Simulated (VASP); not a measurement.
# MgCu2 (Fd-3m) in VASP: single point with PBEsol

Aim: the single point of MgCu2 with PBEsol.

Program: VASP 6.6.1. These are calculated values, not measurements. Logs are shortened: lines on timing, memory, paths and dates and some standing lists are left out, and cuts for length are marked.

## 1. The cell of the first run

It takes space group Fd-3m (No. 227, cubic). The conventional cell has a = 6.935 Å, b = 6.935 Å, c = 6.935 Å, α = 90.00°, β = 90.00°, γ = 90.00°. Mg (site symmetry -43m) has 12 Cu at 2.88 Å and 4 Mg at 3.00 Å within 3.8 Å. Within 3.2 Å of Cu (site symmetry -3m) lie 6 Cu at 2.45 Å and 6 Mg at 2.88 Å.

## 2. Single point, PBEsol

INCAR

```
SYSTEM = MgCu2
  PREC = Accurate
  ENCUT = 600
  EDIFF = 1E-6
  ISMEAR = 0
  SIGMA = 0.1
  LREAL = .False.
  LASPH = .True.
  NELM = 120
  ALGO = Normal
  ISIF = 2
  LWAVE = .False.
  LCHARG = .False.
  GGA = PS
  NBANDS = 33
  GGA_COMPAT = .False.
```

KPOINTS

```
regular mesh
0
Gamma
  10 10 10
  0 0 0
```

POSCAR

```
MgCu2
1.0
    0.0000000000      3.4675495701      3.4675495701
    3.4675495701      0.0000000000      3.4675495701
    3.4675495701      3.4675495701      0.0000000000
Mg Cu
2 4
Direct
    0.5000000000      0.5000000000      0.5000000000
    0.7500000000      0.7500000000      0.7500000000
    0.1250000000      0.1250000000      0.1250000000
    0.6250000000      0.1250000000      0.1250000000
    0.1250000000      0.1250000000      0.6250000000
    0.1250000000      0.6250000000      0.1250000000
```

Potentials or basis: VASP PAW PBE potentials, release 64 (Mg, Cu).

Started as:

```console
cat potpaw_PBE.64/Mg/POTCAR potpaw_PBE.64/Cu/POTCAR > POTCAR
mpirun -np 1 vasp_std > vasp.out
```

OUTCAR:

```text
SYSTEM = MgCu2
   PREC = Accurate
   ENCUT = 600
   EDIFF = 1E-6
   ISMEAR = 0
   LREAL = .False.
   LASPH = .True.
   NELM = 120
   ISIF = 2
   GGA = PS

 ion  position               nearest neighbor table
   1  0.500  0.500  0.500-   3 2.88   5 2.88   3 2.88   5 2.88   3 2.88   4 2.88   5 2.88   6 2.88
                             6 2.88   6 2.88   4 2.88   4 2.88   2 3.00   2 3.00   2 3.00   2 3.00
   2  0.750  0.750  0.750-   4 2.88   5 2.88   6 2.88   3 2.88   3 2.88   5 2.88   3 2.88   5 2.88
                             6 2.88   4 2.88   4 2.88   6 2.88   1 3.00   1 3.00   1 3.00   1 3.00
   3  0.125  0.125  0.125-   4 2.45   5 2.45   6 2.45   5 2.45   6 2.45   4 2.45   1 2.88   2 2.88
                             1 2.88   2 2.88   1 2.88   2 2.88
   4  0.625  0.125  0.125-   3 2.45   5 2.45   6 2.45   3 2.45   5 2.45   6 2.45   1 2.88   2 2.88
                             2 2.88   1 2.88   2 2.88   1 2.88
   5  0.125  0.125  0.625-   3 2.45   3 2.45   4 2.45   6 2.45   6 2.45   4 2.45   1 2.88   2 2.88
                             1 2.88   2 2.88   1 2.88   2 2.88
   6  0.125  0.625  0.125-   3 2.45   5 2.45   3 2.45   4 2.45   5 2.45   4 2.45   1 2.88   2 2.88
                             1 2.88   2 2.88   1 2.88   2 2.88

  LATTYP: Found a face centered cubic cell.
 ALAT       =     6.9350991402

  Lattice vectors:

 A1 = (   0.0000000000,   3.4675495701,   3.4675495701)
 A2 = (   3.4675495701,   0.0000000000,   3.4675495701)
 A3 = (   3.4675495701,   3.4675495701,   0.0000000000)

Analysis of symmetry for initial positions (statically):
=====================================================================
 Subroutine PRICEL returns:
 Original cell was already a primitive cell.

 Routine SETGRP: Setting up the symmetry group for a
 face centered cubic supercell.

 Subroutine GETGRP returns: Found 48 space group operations
 (whereof 24 operations were pure point group operations)
 out of a pool of 48 trial point group operations.

The static configuration has the point symmetry T_d .
 The point group associated with its full space group is O_h .

Analysis of symmetry for dynamics (positions and initial velocities):
=====================================================================
 Subroutine PRICEL returns:
 Original cell was already a primitive cell.

 Routine SETGRP: Setting up the symmetry group for a
 face centered cubic supercell.

 Subroutine GETGRP returns: Found 48 space group operations
 (whereof 24 operations were pure point group operations)
 out of a pool of 48 trial point group operations.

The dynamic configuration has the point symmetry T_d .
 The point group associated with its full space group is O_h .

 Subroutine INISYM returns: Found 48 space group operations
 (whereof 24 operations are pure point group operations),
 and found     1 'primitive' translations

----------------------------------------------------------------------------------------

                                     Primitive cell

  volume of cell :      83.3869

  direct lattice vectors                    reciprocal lattice vectors
     0.000000000  3.467549570  3.467549570    -0.144194045  0.144194045  0.144194045
     3.467549570  0.000000000  3.467549570     0.144194045 -0.144194045  0.144194045
     3.467549570  3.467549570  0.000000000     0.144194045  0.144194045 -0.144194045

  length of vectors
     4.903855630  4.903855630  4.903855630     0.249751413  0.249751413  0.249751413

  position of ions in fractional coordinates (direct lattice)
     0.500000000  0.500000000  0.500000000
     0.750000000  0.750000000  0.750000000
     0.125000000  0.125000000  0.125000000
     0.625000000  0.125000000  0.125000000
     0.125000000  0.125000000  0.625000000
     0.125000000  0.625000000  0.125000000

  ion indices of the primitive-cell ions
   primitive index   ion index
                 1           1
                 2           2
                 3           3
                 4           4
                 5           5
                 6           6

----------------------------------------------------------------------------------------

 KPOINTS: regular mesh

Automatic generation of k-mesh.
 Grid dimensions read from file:
 generate k-points for:   10   10   10

 Generating k-lattice:

  Cartesian coordinates                     Fractional coordinates (reciprocal lattice)
    -0.014419405  0.014419405  0.014419405     0.100000000  0.000000000  0.000000000
     0.014419405 -0.014419405  0.014419405     0.000000000  0.100000000  0.000000000
     0.014419405  0.014419405 -0.014419405     0.000000000  0.000000000  0.100000000

  Length of vectors
     0.024975141  0.024975141  0.024975141

  Shift w.r.t. Gamma in fractional coordinates (k-lattice)
     0.000000000  0.000000000  0.000000000

 Subroutine IBZKPT returns following result:
 ===========================================

 Found     47 irreducible k-points:

 Following reciprocal coordinates:
            Coordinates               Weight
  0.000000  0.000000  0.000000      1.000000
  0.100000  0.000000  0.000000      8.000000
  0.200000  0.000000  0.000000      8.000000
  0.300000  0.000000  0.000000      8.000000
  0.400000  0.000000  0.000000      8.000000
  0.500000  0.000000  0.000000      4.000000
[... 16 lines left out ...]
  0.300000  0.300000  0.000000      6.000000
  0.400000  0.300000  0.000000     24.000000
 [... further k-points ...]
   k-points           NKPTS =     47   k-points in BZ     NKDIM =     47   number of bands    NBANDS=     33
   number of dos      NEDOS =    301   number of ions     NIONS =      6
   total plane-waves  NPLWV =  64000
   dimension x,y,z NGX =    40 NGY =   40 NGZ =   40
   dimension x,y,z NGXF=    80 NGYF=   80 NGZF=   80
   ions per type =               2   4
   NGX,Y,Z   is equivalent  to a cutoff of  13.56, 13.56, 13.56 a.u.
   NGXF,Y,Z  is equivalent  to a cutoff of  27.12, 27.12, 27.12 a.u.
 SYSTEM =  MgCu2
   PREC   = accura    normal or accurate (medium, high low for compatibility)
   ISTART =      0    job   : 0-new  1-cont  2-samecut
   ICHARG =      2    charge: 1-file 2-atom 10-const
   ISPIN  =      1    spin polarized calculation?
   LNONCOLLINEAR =      F non collinear calculations
   LSORBIT =      F    spin-orbit coupling
   LASPH  =      T    aspherical Exc in radial PAW
   ENCUT  =  600.0 eV  44.10 Ry    6.64 a.u.   9.79  9.79  9.79*2*pi/ulx,y,z
   NELM   =    120;   NELMIN=  2; NELMDL= -5     # of ELM steps
   EDIFF  = 0.1E-05   stopping-criterion for ELM
   LREAL  =      F    real-space projection
   EDIFFG = 0.1E-04   stopping-criterion for IOM
   NSW    =      0    number of steps for IOM
   IBRION =     -1    ionic relax: 0-MD 1-quasi-New 2-CG
   NFREE  =      0    steps in history (QN), initial steepest desc. (CG)
   ISIF   =      2    stress and relaxation
   ISYM   =      2    0-nonsym 1-usesym 2-fastsym
   POTIM  = 0.5000    time-step for ionic-motion
   TEBEG  =    0.0;   TEEND  =   0.0 temperature during run
   PSTRESS=    0.0 pullay stress
   NELECT =      48.0000    total number of electrons
   NUPDOWN=      -1.0000    fix difference up-down
   EMIN   =  10.00;   EMAX   =-10.00  energy-range for DOS
   EFERMI =   0.00;   METHOD = LEGACY
   ISMEAR =     0;   SIGMA  =   0.10  broadening in eV -4-tet -1-fermi 0-gaus
   EFERMI_NEDOS =   21; number of points for ismear=-14 and -15
   IALGO  =     38    algorithm
   IMIX   =      4    mixing-type and parameters
     AMIX     =   0.40;   BMIX     =  1.00
     AMIX_MAG =   1.60;   BMIX_MAG =  1.00
  volume/ion in A,a.u.               =      13.90        93.79
  Fermi-wavevector in a.u.,A,eV,Ry     =   1.361829  2.573484 25.233067  1.854578
  Thomas-Fermi vector in A             =   2.488371
   LORBIT       =      0    0 simple, 1 ext, 2 COOP (PROOUT), +10 PAW based schemes
   GGA     = PS    functional components
   LHFCALC =     F    Hartree Fock is set to
   AEXX    =    0.0000 exact exchange contribution
   IVDW    =     0    specifies the selected vdW correction
   LEPSILON=     F    determine dielectric tensor
   LRPA    =     F    only Hartree local field effects (RPA)
 non-spin polarized calculation
 Gauss-broadening in eV      SIGMA  =   0.10
  energy-cutoff  :      600.00
  volume of cell :       83.39
 maximum number of plane-waves:      2812
   NGX = 19   NGY = 19   NGZ = 19

 number of electron      47.9999953 magnetization

 Free energy of the ion-electron system (eV)
  ---------------------------------------------------
  ext. energy  EPLUGINS =         0.00000000
  ---------------------------------------------------
  free energy    TOTEN  =       -21.50318433 eV

  energy without entropy =      -21.49138007  energy(sigma->0) =      -21.49728220

 E-fermi :   5.8117     XC(G=0): -11.3420

 val. band max:        5.8087863133   @ k =   0.3000   0.2000   0.1000
 cond. band min:       5.8221626238   @ k =  -0.4000   0.2000   0.0000
 fundamental gap:      0.0133763105
 Fermi energy:         5.8117363948

 k-point     1 :       0.0000    0.0000    0.0000
  band No.  band energies     occupation
      1      -2.9913      2.00000
      2       0.6932      2.00000
      3       1.4350      2.00000
      4       1.4350      2.00000
      5       1.4350      2.00000
      6       1.7809      2.00000
[... 25 lines left out ...]
     32      12.1742      0.00000
     33      12.1742      0.00000

 k-point     2 :       0.1000    0.0000    0.0000
  band No.  band energies     occupation
      1      -2.8958      2.00000
      2       0.7229      2.00000
      3       1.4350      2.00000
      4       1.4597      2.00000
      5       1.4597      2.00000
      6       1.7465      2.00000
[... 25 lines left out ...]
     32      11.5547      0.00000
     33      12.5967      0.00000
[... 754 lines left out ...]
     32      12.8813      0.00000
     33      13.1370      0.00000

 k-point    24 :       0.4000    0.3000    0.0000
  band No.  band energies     occupation
      1      -1.4224      2.00000
      2       1.0816      2.00000
      3       1.1718      2.00000
      4       1.5652      2.00000
      5       1.8115      2.00000
      6       1.8194      2.00000
[... 25 lines left out ...]
     32      13.7379      0.00000
     33      14.3160      0.00000

 [... further k-points ...]

------------------------ aborting loop because EDIFF is reached ----------------------------------------

  FORCE on cell =-STRESS in cart. coord.  units (eV):
  Direction    XX          YY          ZZ          XY          YZ          ZX
  --------------------------------------------------------------------------------------
  -------------------------------------------------------------------------------------
  Total        0.0881433      0.0881433      0.0881433      0.0000000     -0.0000000      0.0000000
  in kB        1.6935652      1.6935652      1.6935652      0.0000000     -0.0000000      0.0000000
  external PRESSURE =       1.6935652 kB  Pullay stress =       0.0000000 kB

 VOLUME and BASIS-vectors are now :
 -----------------------------------------------------------------------------
  energy-cutoff  :      600.00
  volume of cell :       83.39
      direct lattice vectors                 reciprocal lattice vectors
     0.000000000  3.467549570  3.467549570    -0.144194045  0.144194045  0.144194045
     3.467549570  0.000000000  3.467549570     0.144194045 -0.144194045  0.144194045
     3.467549570  3.467549570  0.000000000     0.144194045  0.144194045 -0.144194045

 POSITION                                       TOTAL-FORCE (eV/Angst)
 -----------------------------------------------------------------------------------
      3.46755      3.46755      3.46755        -0.000000     -0.000000     -0.000000
      5.20132      5.20132      5.20132         0.000000      0.000000      0.000000
      0.86689      0.86689      0.86689         0.000000     -0.000000     -0.000000
      0.86689      2.60066      2.60066         0.000000     -0.000000     -0.000000
      2.60066      2.60066      0.86689         0.000000     -0.000000     -0.000000
      2.60066      0.86689      2.60066         0.000000     -0.000000     -0.000000
 -----------------------------------------------------------------------------------
    total drift:                                0.000000     -0.000000      0.000000

  FREE ENERGIE OF THE ION-ELECTRON SYSTEM (eV)
  ---------------------------------------------------
  free  energy   TOTEN  =       -21.5031843298 eV

  energy  without entropy=      -21.4913800723  energy(sigma->0) =      -21.49728220
```

Wall time 2.7 min (1 thread of Intel Xeon (Emerald Rapids), shared host); peak memory 0.32 GiB.

Results:

```yaml
Free_energy: -21.5032 eV
Pressure: 0.2 GPa
Band_gap_on_the_k_mesh: zero (bands 24 and 25 overlap by 0.86 eV)
```

Levels at points of the mesh, in eV from the Fermi level:
| k point | band 20 | band 21 | band 22 | band 23 | band 24 | band 25 | band 26 | band 27 | band 28 | band 29 |
| --- | --- | --- | --- | --- | --- | --- | --- | --- | --- | --- |
| (0.00, 0.00, 0.00) | -1.56 | -1.56 | -0.11 | 0.06 | 0.06 | 0.06 | 2.88 | 2.88 | 2.99 | 2.99 |
| (0.50, 0.00, 0.00) | -2.29 | -2.29 | -1.56 | -0.03 | 0.39 | 0.39 | 1.59 | 1.59 | 3.22 | 5.89 |
| (0.50, 0.50, 0.00) | -2.33 | -2.32 | -2.32 | -0.67 | -0.67 | -0.45 | -0.45 | 7.02 | 7.02 | 7.86 |

Caveat: the PAW data sets were made with another functional, which shifts forces and pressure a little.
